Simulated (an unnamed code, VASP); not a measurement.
# Si62As (As-vacancy pair (E centre) in Si): VASP beside the unnamed code, part 3 of 4

Wanted: the spread between two codes on one cell, functional and k mesh. Of the first pair: The structure shown is the start of the unnamed-code relaxation below; VASP solves that cell, so the two are compared at the walk's first step.

VASP 6.6.1 and the unnamed code.

So far. Step 3 (VASP: single point, LDA, start cell, pair 1): The run ends at a pressure of 2.07 GPa, with forces up to 3.7 eV/Å. Step 5 (VASP: single point, LDA, pair 2): The run ends at a pressure of -0.28 GPa, with forces up to 0.35 eV/Å.

## Step 6: unnamed code: single point, LDA, pair 2

Level of this step: the unnamed code beside VASP: Kohn-Sham DFT, plane waves, LDA (unnamed code).

The same cell, functional (in two slightly different forms), mesh and smearing now go to the unnamed code.

The cell is taken from a series of runs on this material, whose earlier steps may have relaxed, scaled, displaced or heated it; both programs get it as it stands.

input.yaml reads:

```yaml
crystal:
  lattice:
    - [10.80396092, 0.0, 0.0]
    - [0.0, 10.80396092, 0.0]
    - [0.0, 0.0, 10.80396092]
  atoms:
    - { symbol: Si, position: [-0.002417464, 0.002287903, 0.250123247] }
    - { symbol: Si, position: [-0.000418151, 0.249269785, 0.001024501] }
    - { symbol: Si, position: [0.24871706, 0.002138173, -0.001069281] }
    - { symbol: As, position: [0.269502392, 0.26726184, 0.270810479] }
    - { symbol: Si, position: [0.128117835, 0.126391296, 0.372161484] }
    - { symbol: Si, position: [0.126386529, 0.369984694, 0.127779083] }
    - { symbol: Si, position: [0.370817279, 0.126345575, 0.129387076] }
    - { symbol: Si, position: [0.00022767, -0.000793671, 0.749897288] }
    - { symbol: Si, position: [0.00380865, 0.251456626, 0.498370973] }
    - { symbol: Si, position: [0.251097351, 0.001840393, 0.501222935] }
    - { symbol: Si, position: [0.253322933, 0.250041341, 0.745294288] }
    - { symbol: Si, position: [0.125223447, 0.127519505, 0.872038031] }
    - { symbol: Si, position: [0.143186016, 0.377495903, 0.607724447] }
    - { symbol: Si, position: [0.381961318, 0.124090472, 0.624407097] }
    - { symbol: Si, position: [0.374451881, 0.375413135, 0.875566369] }
    - { symbol: Si, position: [0.00119552, 0.498569912, 0.250020146] }
    - { symbol: Si, position: [-0.00171266, 0.747500762, -0.00040696] }
    - { symbol: Si, position: [0.2486924, 0.498549757, 0.002581306] }
    - { symbol: Si, position: [0.245611465, 0.756551479, 0.246964777] }
    - { symbol: Si, position: [0.131362212, 0.623124093, 0.372510487] }
    - { symbol: Si, position: [0.120297598, 0.87928704, 0.121766509] }
    - { symbol: Si, position: [0.37130821, 0.623461468, 0.132388053] }
    - { symbol: Si, position: [0.374662589, 0.875480888, 0.376044546] }
    - { symbol: Si, position: [0.006527106, 0.496036078, 0.743926661] }
    - { symbol: Si, position: [0.002453186, 0.744736807, 0.500683083] }
    - { symbol: Si, position: [0.2824968, 0.497557843, 0.467751209] }
    - { symbol: Si, position: [0.250199989, 0.747310648, 0.7485577] }
    - { symbol: Si, position: [0.125132541, 0.62256778, 0.874401492] }
    - { symbol: Si, position: [0.125370354, 0.874104595, 0.624204041] }
    - { symbol: Si, position: [0.376232529, 0.622928027, 0.620845199] }
    - { symbol: Si, position: [0.374699544, 0.871584078, 0.878303295] }
    - { symbol: Si, position: [0.499806363, 0.001880835, 0.252479174] }
    - { symbol: Si, position: [0.496997956, 0.251515802, 0.005154103] }
    - { symbol: Si, position: [0.748566547, -0.000739293, 0.001654342] }
    - { symbol: Si, position: [0.743747451, 0.250235854, 0.254832219] }
    - { symbol: Si, position: [0.622669225, 0.124380395, 0.383320782] }
    - { symbol: Si, position: [0.606363257, 0.377647964, 0.144449994] }
    - { symbol: Si, position: [0.870528406, 0.127636271, 0.126758116] }
    - { symbol: Si, position: [0.87426394, 0.375405563, 0.375834412] }
    - { symbol: Si, position: [0.500026975, -0.00173494, 0.7545216] }
    - { symbol: Si, position: [0.483641903, 0.2568489, 0.485589135] }
    - { symbol: Si, position: [0.753021155, -0.001619319, 0.501316591] }
    - { symbol: Si, position: [0.747999497, 0.250527795, 0.749348923] }
    - { symbol: Si, position: [0.624093672, 0.126370941, 0.878575515] }
    - { symbol: Si, position: [0.617983161, 0.365852705, 0.619432376] }
    - { symbol: Si, position: [0.877171316, 0.126345651, 0.625418609] }
    - { symbol: Si, position: [0.874502796, 0.373289304, 0.875846004] }
    - { symbol: Si, position: [0.46666237, 0.498077173, 0.283352081] }
    - { symbol: Si, position: [0.499476568, 0.744887871, 0.003656978] }
    - { symbol: Si, position: [0.742643054, 0.496096135, 0.007878432] }
    - { symbol: Si, position: [0.747332402, 0.747436927, 0.251573238] }
    - { symbol: Si, position: [0.619657091, 0.623059895, 0.377543719] }
    - { symbol: Si, position: [0.622890229, 0.874183283, 0.126794628] }
    - { symbol: Si, position: [0.873091163, 0.622654222, 0.12648215] }
    - { symbol: Si, position: [0.877034763, 0.871666759, 0.375987344] }
    - { symbol: Si, position: [0.500356189, 0.4967149, 0.747134567] }
    - { symbol: Si, position: [0.50212399, 0.753674069, 0.503440389] }
    - { symbol: Si, position: [0.745690335, 0.496589067, 0.501641315] }
    - { symbol: Si, position: [0.75095025, 0.745869087, 0.752166427] }
    - { symbol: Si, position: [0.623577968, 0.620588157, 0.876579023] }
    - { symbol: Si, position: [0.628250121, 0.875918511, 0.629578795] }
    - { symbol: Si, position: [0.875258396, 0.62050329, 0.624754407] }
    - { symbol: Si, position: [0.874401468, 0.874317041, 0.875766875] }
  host:
    repeats: [2, 2, 2]
    atoms:
      - { symbol: Si, position: [0.0, 0.0, 0.5] }
      - { symbol: Si, position: [0.0, 0.5, 0.0] }
      # ... 6 more atoms of the perfect host
total_charge: -1
basis:
  ecutwfc: 420
  xc_grid: 2
hamiltonian:
  xc: lda
kpoints:
  mp_grid: { grid: [2, 2, 2], shift: [0.5, 0.5, 0.5] }
scf:
  occupations: { method: fermi_dirac, width: 0.01 }
  max_iter: 120
output:
  forces: true
  charged_corrections:
    epsilon: 13.26
    static_epsilon: 13.26
    defect_position: [0.3125, 0.3125, 0.3125]
  eigenvalues: true
checkpoint:
  write: "../point1.run"
  compress: false
  write_wavefunctions: true
  write_every: 100000
```

Command:

```bash
$ dft run input.yaml --threads 2 --pin off --max-ram 4710MiB --backend cpu --events-out ev --progress --plain --runs-dir out
```

Numbers of over 12 decimals in the logs are rounded to 6 here.

The program printed:

```text
[...]
Crystal: 63 atoms, lattice volume = 1261.099 Å³
Basis set: ecut = 420 eV, 24573 PW (Γ), exchange–correlation on 150×150×150 points (8 copies of the dense FFT grid, shifted against one another)
Bands: 195, of which v1, the nominal top of the filled ones, is band 132 counted from 1 (131 counted from 0)
Symmetry: 1 space group operations
[...]
k-points: 4 of 8 (time reversal used)
[...]
--- Band table (eV) ---
  k-point 0: bands = [... 128 lower, 5.4658, 5.6883, 5.7199, 6.3657, 6.8055, 6.8872, 6.9835, 6.9919, ... 59 higher]
  k-point 1: bands = [... 128 lower, 5.5246, 5.7023, 5.8548, 6.2444, 6.5491, 6.8849, 6.9250, 7.0220, ... 59 higher]
  k-point 2: bands = [... 128 lower, 5.5700, 5.7480, 5.8503, 6.0138, 6.8064, 6.8400, 6.9804, 6.9933, ... 59 higher]
  k-point 3: bands = [... 128 lower, 5.5247, 5.7033, 5.8555, 6.2482, 6.5404, 6.8851, 6.9252, 7.0227, ... 59 higher]
[key lines of the parts left out:]
SCF converged after 8 iterations
Free energy (F): -42500.672334 eV
Fermi energy:    6.451327 eV
```

Elapsed: 98 s, on 2 threads of Arm Neoverse V2, shared host; peak memory 2.7 GiB.

## Step 7: Comparison

The two programs side by side:

```csv
quantity,unnamed code,VASP,difference
gap on the k mesh (eV),0.175,0.175,0.000
```

Forces on 9 of the 63 atoms, those with the largest forces and the largest differences (eV/Å; atoms numbered as in POSCAR):

```csv
atom,"unnamed code x, y, z","VASP x, y, z"
Si4,"-0.059, -0.044, -0.014","-0.075, -0.063, -0.002"
Si6,"-0.020, -0.044, -0.060","-0.008, -0.063, -0.076"
Si12,"-0.040, 0.185, 0.053","-0.041, 0.184, 0.053"
Si13,"-0.160, 0.081, -0.102","-0.162, 0.081, -0.102"
Si25,"0.010, -0.190, 0.172","0.010, -0.190, 0.173"
Si40,"0.140, 0.144, 0.121","0.140, 0.144, 0.123"
Si46,"-0.039, 0.235, -0.039","-0.039, 0.235, -0.040"
Si47,"0.167, -0.194, 0.015","0.168, -0.193, 0.014"
As63,"-0.261, -0.055, -0.261","-0.242, -0.037, -0.248"
```

The forces differ by 4.0 meV/Å r.m.s., which is 6.1 % of the r.m.s. force of 0.066 eV/Å (both taken over all components). A gap on the mesh is an upper bound, since the band edges may lie between its points. The cell carries a charge of -1 e against a uniform background, so its pressure also hangs on how the neutralising background is counted, and in a defect's cell a gap may be the spacing between its levels.

## Step 8: unnamed code: relaxation, LDA

The two programs are compared at the cell with which this relaxation starts, whose forces are those of its first step.

The structure compared here is the start of the unnamed-code relaxation; VASP solves that cell, so the two are compared at the walk's first step.

input.yaml reads:

```yaml
relax:
  f_tol: 0.02
  max_steps: 80
  random_displacement: { amplitude: 0.12, seed: 198 }
crystal:
  lattice:
    - [10.80396092, 0.0, 0.0]
    - [0.0, 10.80396092, 0.0]
    - [0.0, 0.0, 10.80396092]
  atoms:
    - { symbol: Si, position: [0.0, 0.0, 0.25] }
    - { symbol: Si, position: [0.0, 0.25, 0.0] }
    - { symbol: Si, position: [0.25, 0.0, 0.0] }
    - { symbol: As, position: [0.25, 0.25, 0.25] }
    - { symbol: Si, position: [0.125, 0.125, 0.375] }
    - { symbol: Si, position: [0.125, 0.375, 0.125] }
    - { symbol: Si, position: [0.375, 0.125, 0.125] }
    - { symbol: Si, position: [0.0, 0.0, 0.75] }
    - { symbol: Si, position: [0.0, 0.25, 0.5] }
    - { symbol: Si, position: [0.25, 0.0, 0.5] }
    - { symbol: Si, position: [0.25, 0.25, 0.75] }
    - { symbol: Si, position: [0.125, 0.125, 0.875] }
    - { symbol: Si, position: [0.125, 0.375, 0.625] }
    - { symbol: Si, position: [0.375, 0.125, 0.625] }
    - { symbol: Si, position: [0.375, 0.375, 0.875] }
    - { symbol: Si, position: [0.0, 0.5, 0.25] }
    - { symbol: Si, position: [0.0, 0.75, 0.0] }
    - { symbol: Si, position: [0.25, 0.5, 0.0] }
    - { symbol: Si, position: [0.25, 0.75, 0.25] }
    - { symbol: Si, position: [0.125, 0.625, 0.375] }
    - { symbol: Si, position: [0.125, 0.875, 0.125] }
    - { symbol: Si, position: [0.375, 0.625, 0.125] }
    - { symbol: Si, position: [0.375, 0.875, 0.375] }
    - { symbol: Si, position: [0.0, 0.5, 0.75] }
    - { symbol: Si, position: [0.0, 0.75, 0.5] }
    - { symbol: Si, position: [0.25, 0.5, 0.5] }
    - { symbol: Si, position: [0.25, 0.75, 0.75] }
    - { symbol: Si, position: [0.125, 0.625, 0.875] }
    - { symbol: Si, position: [0.125, 0.875, 0.625] }
    - { symbol: Si, position: [0.375, 0.625, 0.625] }
    - { symbol: Si, position: [0.375, 0.875, 0.875] }
    - { symbol: Si, position: [0.5, 0.0, 0.25] }
    - { symbol: Si, position: [0.5, 0.25, 0.0] }
    - { symbol: Si, position: [0.75, 0.0, 0.0] }
    - { symbol: Si, position: [0.75, 0.25, 0.25] }
    - { symbol: Si, position: [0.625, 0.125, 0.375] }
    - { symbol: Si, position: [0.625, 0.375, 0.125] }
    - { symbol: Si, position: [0.875, 0.125, 0.125] }
    - { symbol: Si, position: [0.875, 0.375, 0.375] }
    - { symbol: Si, position: [0.5, 0.0, 0.75] }
    - { symbol: Si, position: [0.5, 0.25, 0.5] }
    - { symbol: Si, position: [0.75, 0.0, 0.5] }
    - { symbol: Si, position: [0.75, 0.25, 0.75] }
    - { symbol: Si, position: [0.625, 0.125, 0.875] }
    - { symbol: Si, position: [0.625, 0.375, 0.625] }
    - { symbol: Si, position: [0.875, 0.125, 0.625] }
    - { symbol: Si, position: [0.875, 0.375, 0.875] }
    - { symbol: Si, position: [0.5, 0.5, 0.25] }
    - { symbol: Si, position: [0.5, 0.75, 0.0] }
    - { symbol: Si, position: [0.75, 0.5, 0.0] }
    - { symbol: Si, position: [0.75, 0.75, 0.25] }
    - { symbol: Si, position: [0.625, 0.625, 0.375] }
    - { symbol: Si, position: [0.625, 0.875, 0.125] }
    - { symbol: Si, position: [0.875, 0.625, 0.125] }
    - { symbol: Si, position: [0.875, 0.875, 0.375] }
    - { symbol: Si, position: [0.5, 0.5, 0.75] }
    - { symbol: Si, position: [0.5, 0.75, 0.5] }
    - { symbol: Si, position: [0.75, 0.5, 0.5] }
    - { symbol: Si, position: [0.75, 0.75, 0.75] }
    - { symbol: Si, position: [0.625, 0.625, 0.875] }
    - { symbol: Si, position: [0.625, 0.875, 0.625] }
    - { symbol: Si, position: [0.875, 0.625, 0.625] }
    - { symbol: Si, position: [0.875, 0.875, 0.875] }
  host:
    repeats: [2, 2, 2]
    atoms:
      - { symbol: Si, position: [0.0, 0.0, 0.5] }
      - { symbol: Si, position: [0.0, 0.5, 0.0] }
      # ... 6 more atoms of the perfect host
basis:
  ecutwfc: 420
  xc_grid: 2
hamiltonian:
  xc: lda
kpoints:
  mp_grid: { grid: [1, 1, 1], shift: [0.25, 0.25, 0.25] }
magnetization:
  spin_polarized: true
  initial_magnetization: 1
  spin_locking: { lock_magnetization: hard }
scf:
  occupations: { method: fermi_dirac, width: 0.01 }
  max_iter: 120
output:
  forces: true
  charged_corrections:
    epsilon: 13.26
    static_epsilon: 13.26
    defect_position: [0.3125, 0.3125, 0.3125]
checkpoint:
  write: "../relax0.run"
  compress: false
  write_wavefunctions: true
  write_every: 100000
```

The program printed:

```text
[...]
Crystal: 63 atoms, lattice volume = 1261.099 Å³
Basis set: ecut = 420 eV, 24573 PW (Γ), exchange–correlation on 150×150×150 points (8 copies of the dense FFT grid, shifted against one another)
Bands: 195, of which v1, the nominal top of the filled ones, is band 132 counted from 1 (131 counted from 0)
Symmetry: 1 space group operations
k-points: 1
[...]
Starting moments: Σ|m| = 1 μB on 63 of 63 sites
[...]
- { symbol: As, position: [0.268398, 0.266547, 0.270132] }
    - { symbol: Si, position: [0.126791, 0.125910, 0.371175] }
    - { symbol: Si, position: [0.127213, 0.369356, 0.128561] }
    - { symbol: Si, position: [0.369724, 0.126300, 0.128336] }
    - { symbol: Si, position: [-0.00052391, -0.000856625, 0.749722] }
    - { symbol: Si, position: [0.00231601, 0.250098, 0.498139] }
[...]
- { symbol: Si, position: [0.623843, 0.622783, 0.876578] }
    - { symbol: Si, position: [0.626180, 0.875579, 0.627511] }
    - { symbol: Si, position: [0.875273, 0.622808, 0.625260] }
    - { symbol: Si, position: [0.874237, 0.874286, 0.875420] }
```

The job ended after 5.7 min (2 threads of Arm Neoverse V2, shared host; peak memory 2.6 GiB).

(Part 3 of 4 ends here.)

[Lines on the potential files, build, host, timing and source positions are cut from VASP's logs without a mark.]

[Logs are printed without paths, hosts, clocks, repeated set-up lines and the standing remarks that a program may print on its own settings, such as how far it seeks lower states.]

[Hosts, paths, dates, database ids (printed as entryN), source tags and the programs' standing remarks are cut or masked in the printed files.]

[VASP runs that did not converge can be left out without a line of their own.]
